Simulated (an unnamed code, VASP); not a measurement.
**Ge (Germanium) in two plane-wave programs**

Aim: how closely do two programs agree when they are given the same cell, functional and k mesh? The cell is taken from a series of runs on this material, whose earlier steps may have relaxed, scaled, displaced or heated it; both programs get it as it stands.

Method: plane waves, with VASP 6.6.1 beside it; LDA, in the unnamed code.

## 1. Set-up

It takes space group Imma (No. 74, orthorhombic). Conventional cell: a = 3.972 Å, b = 4.094 Å, c = 5.558 Å, α = 90.00°, β = 90.00°, γ = 90.00°. Nearest to Ge lie 4 Ge at 2.44 to 2.46 Å.

Structure file:

```cif
data_structure
_symmetry_space_group_name_H-M 'P 1'
_symmetry_Int_Tables_number 1
_cell_length_a 3.9822
_cell_length_b 3.9822
_cell_length_c 4.0942
_cell_angle_alpha 59.065
_cell_angle_beta 59.065
_cell_angle_gamma 59.832
_cell_volume 45.19
loop_
_atom_site_label
_atom_site_type_symbol
_atom_site_fract_x
_atom_site_fract_y
_atom_site_fract_z
_atom_site_occupancy
Ge1 Ge 0.50208 0.50208 0.49792 1
Ge2 Ge 0.74792 0.74792 0.75208 1
```

## 2. VASP: zone-centre phonons, LDA

Second derivatives magnify differences that forces hide, and they need a tight electronic threshold.

Lines of VASP's logs that name or quote its potential files are left out.

The input, INCAR:

```
SYSTEM = Ge
PREC = Accurate
ENCUT = 500
EDIFF = 1E-08
NELM = 120
ISMEAR = 1
SIGMA = 0.2
LREAL = .FALSE.
ALGO = Normal
GGA = CA
NBANDS = 20
LORBIT = 11
LWAVE = .FALSE.
LCHARG = .FALSE.
ISIF = 2
IBRION = 8
LASPH = .TRUE.
GGA_COMPAT = .FALSE.
KPAR = 2
```

The input, POSCAR:

```
Ge
1.0
    0.0431739875      2.8518586451      2.7789769849
    2.8518586451      0.0431739875      2.7789769849
    2.8950326324      2.8950326324     -0.0000000002
Ge
2
Direct
    0.5020755526      0.5020755526      0.4979244474
    0.7479244474      0.7479244474      0.7520755526
```

The input, KPOINTS:

```
Automatic mesh
0
Gamma
16 16 16
0 0 0
```

The projector-augmented-wave data sets are Ge_d (LDA family, release 64).

On the command line:

```console
mpirun -np 2 vasp_std
```

Numbers of over 12 decimals in the logs are rounded to 6 here.

Log:

```text
[banner, memory and clock lines left out]
running    2 mpi-ranks, on    1 nodes
 distrk:  each k-point on    1 cores,    2 groups
 distr:  one band on    1 cores,    1 groups

 POSCAR found type information on POSCAR Ge
 POSCAR found :  1 types and       2 ions
 LDA part: xc-table for (Slater(with rela. corr.)+CA(PZ))
 , standard interpolation
 POSCAR, INCAR and KPOINTS ok, starting setup
 FFT: planning ... GRIDC
 FFT: planning ... GRID_SOFT
 FFT: planning ... GRID
 WAVECAR not read
 entering main loop
       N       E                     dE             d eps       ncg     rms          rms(c)
DAV:   1     0.183742126411E+03    0.18374E+03   -0.14766E+04 26564   0.369E+03
DAV:   2     0.151513320111E+02   -0.16859E+03   -0.16425E+03 24896   0.586E+02
DAV:   3    -0.974545604342E+01   -0.24897E+02   -0.24730E+02 27956   0.144E+02
DAV:   4    -0.105397498902E+02   -0.79429E+00   -0.79375E+00 28048   0.302E+01
DAV:   5    -0.105526841467E+02   -0.12934E-01   -0.12934E-01 27768   0.420E+00    0.328E+00
DAV:   6    -0.104357023285E+02    0.11698E+00   -0.38499E-02 27576   0.172E+00    0.188E+00
DAV:   7    -0.103771473919E+02    0.58555E-01   -0.77125E-02 26272   0.210E+00    0.141E-01
DAV:   8    -0.103778056307E+02   -0.65824E-03   -0.58645E-03 28240   0.896E-01    0.479E-02
DAV:   9    -0.103778394227E+02   -0.33792E-04   -0.11378E-04 29168   0.120E-01    0.159E-02
DAV:  10    -0.103778374501E+02    0.19726E-05   -0.12172E-05 33800   0.491E-02    0.438E-03
DAV:  11    -0.103778373388E+02    0.11130E-06   -0.16022E-06 26688   0.930E-03    0.122E-03
DAV:  12    -0.103778373271E+02    0.11740E-07   -0.16881E-07 28632   0.350E-03    0.569E-04
DAV:  13    -0.103778373251E+02    0.19872E-08   -0.11754E-08 20056   0.134E-03
   1 F= -.10377837E+02 E0= -.10377902E+02  d E =0.192532E-03
 Linear response reoptimize wavefunctions to high precision
DAV:   1    -0.103778373255E+02   -0.41746E-09   -0.20468E-09 19196   0.493E-04
DAV:   2    -0.103778373255E+02   -0.21828E-10   -0.25586E-10 14528   0.196E-04
 Linear response DOF=           2
 Linear response progress:
  Degree of freedom:   1/  2
       N       E                     dE             d eps       ncg     rms          rms(c)
RMM:   1    -0.188285593522E+00   -0.18829E+00    0.84161E+00100654   0.446E+01
RMM:   2    -0.195750006372E+00   -0.74644E-02   -0.13175E-02132412   0.109E+00    0.750E-02
RMM:   3    -0.195813963858E+00   -0.63957E-04   -0.95951E-04140863   0.322E-01    0.431E-02
RMM:   4    -0.195763988444E+00    0.49975E-04   -0.62475E-05150104   0.819E-02    0.460E-03
RMM:   5    -0.195769579363E+00   -0.55909E-05   -0.41714E-06145178   0.192E-02    0.233E-03
RMM:   6    -0.195779547380E+00   -0.99680E-05   -0.30727E-07146784   0.519E-03    0.302E-04
RMM:   7    -0.195778793224E+00    0.75416E-06    0.21434E-08151733   0.174E-03    0.189E-04
RMM:   8    -0.195778222572E+00    0.57065E-06    0.63241E-08153541   0.613E-04    0.399E-05
RMM:   9    -0.195778087455E+00    0.13512E-06   -0.51742E-08155613   0.272E-04    0.168E-05
RMM:  10    -0.195778207347E+00   -0.11989E-06    0.22834E-08156342   0.128E-04    0.578E-06
RMM:  11    -0.195778224521E+00   -0.17174E-07   -0.65137E-08159178   0.705E-05    0.303E-06
RMM:  12    -0.195778247274E+00   -0.22753E-07   -0.75135E-09172222   0.449E-05    0.147E-06
RMM:  13    -0.195778260530E+00   -0.13257E-07   -0.61803E-09201865   0.330E-05    0.138E-07
RMM:  14    -0.195778258969E+00    0.15613E-08    0.37396E-09198894   0.271E-05    0.255E-07
 first order change of Fermi-energy   0.23865E-04
 force on displaced ion       1 direction 1 : -10.703   0.257  -0.000
 Linear response progress:
  Degree of freedom:   2/  2
       N       E                     dE             d eps       ncg     rms          rms(c)
RMM:   1    -0.188010362577E+00   -0.18801E+00    0.85551E+00 30256   0.449E+01
RMM:   2    -0.195512912643E+00   -0.75026E-02   -0.13687E-02 40492   0.110E+00    0.730E-02
RMM:   3    -0.195557789916E+00   -0.44877E-04   -0.91058E-04 42672   0.311E-01    0.419E-02
RMM:   4    -0.195500354025E+00    0.57436E-04   -0.63601E-05 45538   0.814E-02    0.482E-03
RMM:   5    -0.195506384606E+00   -0.60306E-05   -0.35358E-06 43843   0.189E-02    0.226E-03
RMM:   6    -0.195515967344E+00   -0.95827E-05   -0.23397E-07 44426   0.523E-03    0.369E-04
RMM:   7    -0.195515807671E+00    0.15967E-06   -0.33407E-09 45705   0.166E-03    0.203E-04
RMM:   8    -0.195515516640E+00    0.29103E-06   -0.30421E-09 46127   0.581E-04    0.423E-05
RMM:   9    -0.195515337500E+00    0.17914E-06   -0.91430E-09 42074   0.267E-04    0.146E-05
RMM:  10    -0.195515415344E+00   -0.77844E-07   -0.11497E-08 45861   0.127E-04    0.658E-06
RMM:  11    -0.195515430399E+00   -0.15055E-07   -0.14335E-08 47233   0.658E-05    0.320E-06
RMM:  12    -0.195515457115E+00   -0.26716E-07   -0.81774E-09 48572   0.410E-05    0.105E-06
RMM:  13    -0.195515461458E+00   -0.43435E-08   -0.16581E-09 44117   0.295E-05    0.395E-07
 first order change of Fermi-energy   0.86748E+00
 force on displaced ion       1 direction 3 :  -0.000  -0.000 -10.797
 Linear response finished
```

Hardware: 2 MPI ranks of Intel Xeon Platinum 8488C (Sapphire Rapids), shared host.

Parts of OUTCAR (step 2):

```text
ion  position               nearest neighbor table
   1  0.502  0.502  0.498-   2 2.44   2 2.44   2 2.46   2 2.46
   2  0.748  0.748  0.752-   1 2.44   1 2.44   1 2.46   1 2.46

  LATTYP: Found a body centered orthorhombic cell.
 ALAT       =     3.9720799352
 B/A-ratio  =     1.0307432073
 C/A-ratio  =     1.3992553173

 Subroutine GETGRP returns: Found  8 space group operations
 (whereof  4 operations were pure point group operations)

The static configuration has the point symmetry C_2v.
 The point group associated with its full space group is D_2h.

 Found    621 irreducible k-points:

   k-points           NKPTS =    621   k-points in BZ     NKDIM =    621   number of bands    NBANDS=     20

   dimension x,y,z NGX =    30 NGY =   30 NGZ =   30
   dimension x,y,z NGXF=    60 NGYF=   60 NGZF=   60

   ENCUT  =  500.0 eV  36.75 Ry    6.06 a.u.   7.26  7.26  7.46*2*pi/ulx,y,z

   NELECT =      28.0000    total number of electrons

 k-points in reciprocal lattice and weights: Automatic mesh
   0.00000000  0.00000000  0.00000000       0.000
   0.06250000  0.00000000 -0.00000000       0.001
   0.12500000  0.00000000 -0.00000000       0.001
   0.18750000  0.00000000 -0.00000000       0.001
   0.25000000  0.00000000 -0.00000000       0.001
   0.31250000  0.00000000 -0.00000000       0.001
   0.37500000  0.00000000 -0.00000000       0.001
   0.43750000  0.00000000  0.00000000       0.001
   0.50000000  0.00000000 -0.00000000       0.000
[...]
0.25000000  0.25000000  0.50000000       0.000
  -0.25000000  0.25000000  0.50000000       0.000

 average (electrostatic) potential at core
       1 -75.3927       2 -75.3927

  Total       -0.4727158     -0.4727158      0.0203913     -0.4950597      0.0000000      0.0000000
  in kB      -16.7586620    -16.7586620      0.7229102    -17.5507953      0.0000000      0.0000000
  external PRESSURE =     -10.9314713 kB  Pullay stress =       0.0000000 kB

  energy-cutoff  :      500.00
  volume of cell :       45.19
      direct lattice vectors                 reciprocal lattice vectors
     0.043173987  2.851858645  2.778976985    -0.178019273  0.178019273  0.179922325
     2.851858645  0.043173987  2.778976985     0.178019273 -0.178019273  0.179922325
     2.895032632  2.895032632 -0.000000000     0.172709625  0.172709625 -0.179922325

 POSITION                                       TOTAL-FORCE (eV/Angst)
 -----------------------------------------------------------------------------------
      2.89503      2.89503      2.79051         0.000000      0.000000      0.001459
      4.34255      4.34255      4.15693        -0.000000     -0.000000     -0.001459
 -----------------------------------------------------------------------------------
    total drift:                               -0.000000      0.000000      0.000000

 Eigenvectors and eigenvalues of the dynamical matrix
 ----------------------------------------------------

   1 f  =    8.589740 THz    53.970925 2PiTHz  286.522870 cm-1    35.524292 meV
             X         Y         Z           dx          dy          dz
      2.895033  2.895033  2.790513     0.500000   -0.500000    0.000000
      4.342549  4.342549  4.156930    -0.500000    0.500000   -0.000000

   2 f  =    8.525315 THz    53.566132 2PiTHz  284.373888 cm-1    35.257853 meV
             X         Y         Z           dx          dy          dz
      2.895033  2.895033  2.790513     0.000000    0.000000    0.707107
      4.342549  4.342549  4.156930    -0.000000   -0.000000   -0.707107

   3 f  =    8.385767 THz    52.689327 2PiTHz  279.719075 cm-1    34.680730 meV
             X         Y         Z           dx          dy          dz
      2.895033  2.895033  2.790513     0.500000    0.500000   -0.000000
      4.342549  4.342549  4.156930    -0.500000   -0.500000    0.000000

   4 f  =    0.000000 THz     0.000001 2PiTHz    0.000003 cm-1     0.000000 meV
             X         Y         Z           dx          dy          dz
      2.895033  2.895033  2.790513    -0.569524    0.419098   -0.000078
      4.342549  4.342549  4.156930    -0.569524    0.419098   -0.000078

   5 f/i=    0.000000 THz     0.000000 2PiTHz    0.000002 cm-1     0.000000 meV
             X         Y         Z           dx          dy          dz
      2.895033  2.895033  2.790513     0.419098    0.569524   -0.000145
      4.342549  4.342549  4.156930     0.419098    0.569524   -0.000145

   6 f/i=    0.000000 THz     0.000001 2PiTHz    0.000006 cm-1     0.000001 meV
             X         Y         Z           dx          dy          dz
      2.895033  2.895033  2.790513    -0.000023   -0.000163   -0.707107
      4.342549  4.342549  4.156930    -0.000023   -0.000163   -0.707107

 ELASTIC MODULI CONTR FROM IONIC RELAXATION (kBar)
 Direction    XX          YY          ZZ          XY          YZ          ZX
 --------------------------------------------------------------------------------
 XX          -0.4398     -0.4398     -0.8717      9.6619      0.0000     -0.0000
 YY          -0.4398     -0.4398     -0.8717      9.6619     -0.0000      0.0000
 ZZ          -0.8717     -0.8717     -1.7275     19.1484      0.0000      0.0000
 XY           9.6619      9.6619     19.1484   -212.2461      0.0000      0.0000
 YZ           0.0000     -0.0000      0.0000      0.0000   -209.8981     36.5702
 ZX          -0.0000      0.0000      0.0000      0.0000     36.5702   -190.1818
 --------------------------------------------------------------------------------
```

## 3. The unnamed code: zone-centre phonons, LDA

The unnamed code runs on its PAW soft_1 files.

The same cell, functional (in two slightly different forms), mesh and smearing now go to the unnamed code, which takes its cutoff from its data sets.

The input, input.yaml:

```yaml
crystal:
  lattice:
    - [0.0431739875, 2.8518586451, 2.7789769849]
    - [2.8518586451, 0.0431739875, 2.7789769849]
    - [2.8950326324, 2.8950326324, -2.0e-10]
  atoms:
    - { symbol: Ge, position: [0.5020755526, 0.5020755526, 0.4979244474] }
    - { symbol: Ge, position: [0.7479244474, 0.7479244474, 0.7520755526] }
kpoints:
  mp_grid: { grid: [16, 16, 16] }
hamiltonian:
  xc: lda
  pseudopotentials: { kind: paw, paw: { folder: soft_1 }, xc_functional: pbe }
scf:
  occupations: { method: methfessel_paxton, width: 0.2 }
output:
  eigenvalues: true
phonons:
  method: dfpt
```

On the command line:

```console
dft run input.yaml --threads 4 --pin off --max-ram 10240MiB --backend cpu --events-out ev --progress --plain --runs-dir out
```

Log:

```text
zone centre: on kpoints.mp_grid the ground state, and the responses unless they are solved on pairs of k-points, stand on 1098 of the mesh's 4096 k-points, reduced under 2 symmetry operations, with k and −k counted as one. Each operation leaves every solved displacement unchanged or reverses it
Engine: dft, aarch64-unknown-linux-gnu
Pseudopotentials: kind: paw
Pseudopotential: Ge, paw, valence charge 14, recommended cutoff 420 eV (normal), soft_1/Ge.paw
Functional definition: SPW92
  exchange = slater_x
  correlation = pw_c
Crystal: 2 atoms, lattice volume = 45.193 Å³
Basis set: ecut = 420 eV, 889 PW (Γ), exchange–correlation on 64×64×64 points (8 copies of the dense FFT grid, shifted against one another)
Bands: 18, of which v1, the nominal top of the filled ones, is band 14 counted from 1 (13 counted from 0)
Symmetry: 8 space group operations
k-points: 1098 of 4096 (irreducible under 2 space group operations, time reversal used)
Non-local potential: Ge, projectors of the file, l = 0: 2, l = 1: 2, l = 2: 3, l = 3: 1
PAW form: soft (Blöchl's): semilocal exchange-correlation on the pseudo side does not see the compensation charge
PAW frozen core: Ge, regenerated for the run's functional, and the local potential with it (the file was generated under x = pbe(κ = 0.804, μ = 0.219515), c = pbe(β = 0.066725))
PAW one-centre angular grid: Ge, 590 points (default); XC on 64 Gauss nodes
Initial density: superposition of atomic densities (chi_scale 0.1, normalization cell)
Initial wavefunctions: pseudopotential atomic-orbital guess
Functional: x = slater, c = lda
SCF iter   1: F=—  HF=-8431.572928 eV  |F-HF|=—  |Δ(HF+E_count)|=         —  Δρ=3.46e-2  dr2=4.97e-1  ethr=3.10e-3  ⟨swp⟩=5.1  Hψ=89444  notcnv=0
preconditioner: auto → Kerker (q_TF=auto, 2.519 Å⁻¹)  [metal: Δε(μ)=0.035 eV  Ē_g=23.405 eV  σ=0.200 eV  W_gap=0.15  n_scr=14 (ndim 8)  ℏωp=29.2 eV  f_vac=0.000  D(μ)=0.05/eV (n_scr^D=0)]
SCF iter   2: F=—  HF=-8431.511577 eV  |F-HF|=—  |Δ(HF+E_count)|=   6.14e-2  S|Δr|=    0.00e0  Δρ=2.26e-2  dr2=2.48e-1  ethr=1.77e-3  ⟨swp⟩=1.0  Hψ=28550  notcnv=0
SCF iter   3: F=—  HF=-8431.441520 eV  |F-HF|=—  |Δ(HF+E_count)|=   7.01e-2  S|Δr|=    0.00e0  Δρ=3.83e-3  dr2=1.15e-2  ethr=8.84e-4  ⟨swp⟩=2.0  Hψ=28137  notcnv=0
SCF iter   4: F=—  HF=-8431.440304 eV  |F-HF|=—  |Δ(HF+E_count)|=   1.22e-3  S|Δr|=    0.00e0  Δρ=2.29e-3  dr2=3.42e-3  ethr=4.10e-5  ⟨swp⟩=2.0  Hψ=30893  notcnv=0
SCF iter   5: F=—  HF=-8431.439952 eV  |F-HF|=—  |Δ(HF+E_count)|=   3.52e-4  S|Δr|=    0.00e0  Δρ=6.69e-4  dr2=1.28e-4  ethr=1.22e-5  ⟨swp⟩=2.0  Hψ=35139  notcnv=0
SCF iter   6: F=—  HF=-8431.439919 eV  |F-HF|=—  |Δ(HF+E_count)|=   3.26e-5  S|Δr|=    0.00e0  Δρ=1.19e-4  dr2=4.09e-6  ethr=4.57e-7  ⟨swp⟩=2.0  Hψ=34552  notcnv=0
SCF iter   7: F=—  HF=-8431.439925 eV  |F-HF|=—  |Δ(HF+E_count)|=   6.00e-6  S|Δr|=    0.00e0  Δρ=3.08e-5  dr2=3.42e-7  ethr=1.46e-8  ⟨swp⟩=2.0  Hψ=34807  notcnv=0
SCF iter   8: F=—  HF=-8431.439926 eV  |F-HF|=—  |Δ(HF+E_count)|=   4.60e-7  S|Δr|=    0.00e0  Δρ=6.57e-6  dr2=2.41e-8  ethr=1.22e-9  ⟨swp⟩=2.0  Hψ=34623  notcnv=0
SCF iter   9: F=—  HF=-8431.439926 eV  |F-HF|=—  |Δ(HF+E_count)|=   1.63e-8  S|Δr|=    0.00e0  Δρ=1.79e-6  dr2=2.68e-9  ethr=8.60e-11  ⟨swp⟩=2.2  Hψ=25618  notcnv=0
SCF iter  10: F=—  HF=-8431.439926 eV  |F-HF|=—  |Δ(HF+E_count)|=  2.33e-10  S|Δr|=    0.00e0  Δρ=4.02e-7  dr2=1.19e-10  ethr=9.56e-12  ⟨swp⟩=2.0  Hψ=23241  notcnv=0
SCF iter  11: F=-8431.439926 eV  HF=-8431.439926 eV  |F-HF|=7.28e-12  |Δ(HF+E_count)|=  2.36e-11  S|Δr|=    0.00e0  Δρ=1.22e-7  dr2=5.15e-12  ethr=1.00e-12  ⟨swp⟩=4.3  Hψ=91363  notcnv=0
SCF 1 converged in 11 iterations: F = -8431.439926 eV  dr2 = 5.15e-12
  greatest PAW one-centre occupation: 0.998 electrons in one spin orbital (limit 2), on the Ge atom at site 1 (counted from 0), in its partial waves of l = 2
DFPT response loops at Γ: preconditioner auto → Kerker (q_TF=auto, 2.519 Å⁻¹) (partly filled bands, converged f_vac=0.061); β = 1.00, the filter's whole step (`scf.mixing.beta` (0.50) is not read by the response loops under this deck's `scf.mixing.preconditioner`; to damp them name `kerker` or `kerker_dos`, under which they read `scf.mixing.beta`, and type it under 1.00, their step now; both keys bind the ground state too); Broyden in place of MSR1
SCF converged after 11 iterations
Stability not checked: this state was not tested for a lower state beside it, because cold or Methfessel-Paxton smearing, or corrected tetrahedra, fill the levels in a way that the test cannot read (fill_not_monotonic; see scf.lower_state_search)
Free energy (F): -8431.439926 eV
Harris-Foulkes:  -8431.439926 eV  (|F-HF|=7.28e-12)
Internal energy: -8431.440131 eV  (E = F + TS)
E sigma→0 (E₀):  -8431.439977 eV
Entropy (-TS):   0.000205 eV (0.102 meV/atom)
Fermi energy:    8.251229 eV
--- Per-component energies (eV) ---
  E_band       = -310.659889
  E_kinetic    = 186.653713
  E_local      = -4508.016583  (includes V_loc(G=0)·N_el)
  E_nonlocal   = 441.797616
  E_hartree    = 2145.320981
  E_xc         = -142.960059
  E_vxc        = -131.418597  (∫ρ·V_xc dr)
  E_paw        = -3868.866821  (= ΣΔE_a)
  E_vpaw       = -590.317983  (= ΣTr[D̂ρ^β])
  E_aug_tail   = 0.000032  (compensation charges beyond the density's cutoff)
  E_ewald      = -2689.185663
  E_core_change = 3.816653  (= ΣΔE_core)
  E_smearing   = 0.000205  (= −TS)
  E_closure    = -0.000000  (closes the sum)
  Σ components = -8431.439926   (vs F -8431.439926, Δ=0.00e0)
--- Band table (eV; the first three rows and the last of 1098) ---
  k-point 0: bands = [... 10 lower, -4.5730, 8.0460, 8.0736, 8.3117, 8.3727, 10.6861, 10.7380, 10.9756]
  k-point 1: bands = [... 10 lower, -4.5264, 6.9438, 8.1889, 8.2133, 8.9759, 10.8154, 10.9220, 11.0984]
  k-point 2: bands = [... 10 lower, -4.3874, 5.7290, 7.9704, 7.9739, 9.2479, 11.0879, 11.3932, 11.6488]
  k-point 1097: bands = [... 10 lower, -0.6883, -0.5314, 4.8854, 5.2389, 8.5499, 9.0211, 17.5841, 17.7856]
--- Phonons (Γ-DFPT): 2 representative perturbations + reference, on 1098 of 4096 k-points (Σ response iterations 6) ---
  k mesh reduced under 2 symmetry operations, with k and −k counted as one. Each operation leaves every solved displacement unchanged or reverses it
  ASR residual: 9.384e-6 → 0.000e0 eV/Å²; symmetrization residual: 9.163e-9 eV/Å²
  ASR residual per site (eV/Å²): 9.38e-6 9.38e-6
  Γ frequencies (cm⁻¹): 0.00 0.00 0.00 278.22 282.97 284.09
  non-analytic LO–TO correction: not included (Born effective charges unavailable; polar crystals: no LO–TO splitting at Γ)
```

The job ended after 67 s (4 threads of Arm Neoverse V1, shared host; peak memory 2.7 GiB).

The column dr2 measures how far the density is from self-consistency, as an energy; F and HF (Harris–Foulkes) agree once it is small.

## 4. Differences

Known differences besides the potentials themselves: the two LDA forms differ slightly; the cutoff is 420 eV in the unnamed code and 500 eV in VASP; VASP's log shows a relativistic correction to its local exchange, the unnamed code's none. Total energies have different zeros and are not compared.

The two programs side by side:

```csv
quantity,unnamed code,VASP,difference
optical mode 1 (cm⁻¹),278.2,279.7,-0.54 %
optical mode 2 (cm⁻¹),283.0,284.4,-0.49 %
optical mode 3 (cm⁻¹),284.1,286.5,-0.85 %
```

Modes are paired by rising frequency, not by their patterns, so a pair may set unlike modes beside each other; they are those without the splitting of longitudinal modes.

## 5. What came out

```yaml
r_m_s_difference_of_the_optical_zone_centre_modes_each_program_s_sorted_by_frequency_zone_centre_phonons_lda: 1.8 cm⁻¹
difference_in_optical_mode_3_zone_centre_phonons_lda: -0.8 %
```

What this shows: The r.m.s. difference of the optical zone-centre modes, each program's sorted by frequency is 1.8 cm⁻¹ (zone-centre phonons, LDA). Among the rows given in per cent, the largest difference of the zone-centre phonons, LDA pair is in optical mode 3, -0.8 %. Such differences can come from data sets, numerical settings and the points named under the comparisons, not from the functional's error against experiment.

[Lines on the potential files, build, host, timing and source positions are cut from VASP's logs without a mark.]

[Logs are printed without paths, hosts, clocks, repeated set-up lines and the standing remarks that a program may print on its own settings, such as how far it seeks lower states.]

[Hosts, paths, dates, database ids (printed as entryN), source tags and the programs' standing remarks are cut or masked in the printed files.]

[VASP runs that did not converge can be left out without a line of their own.]
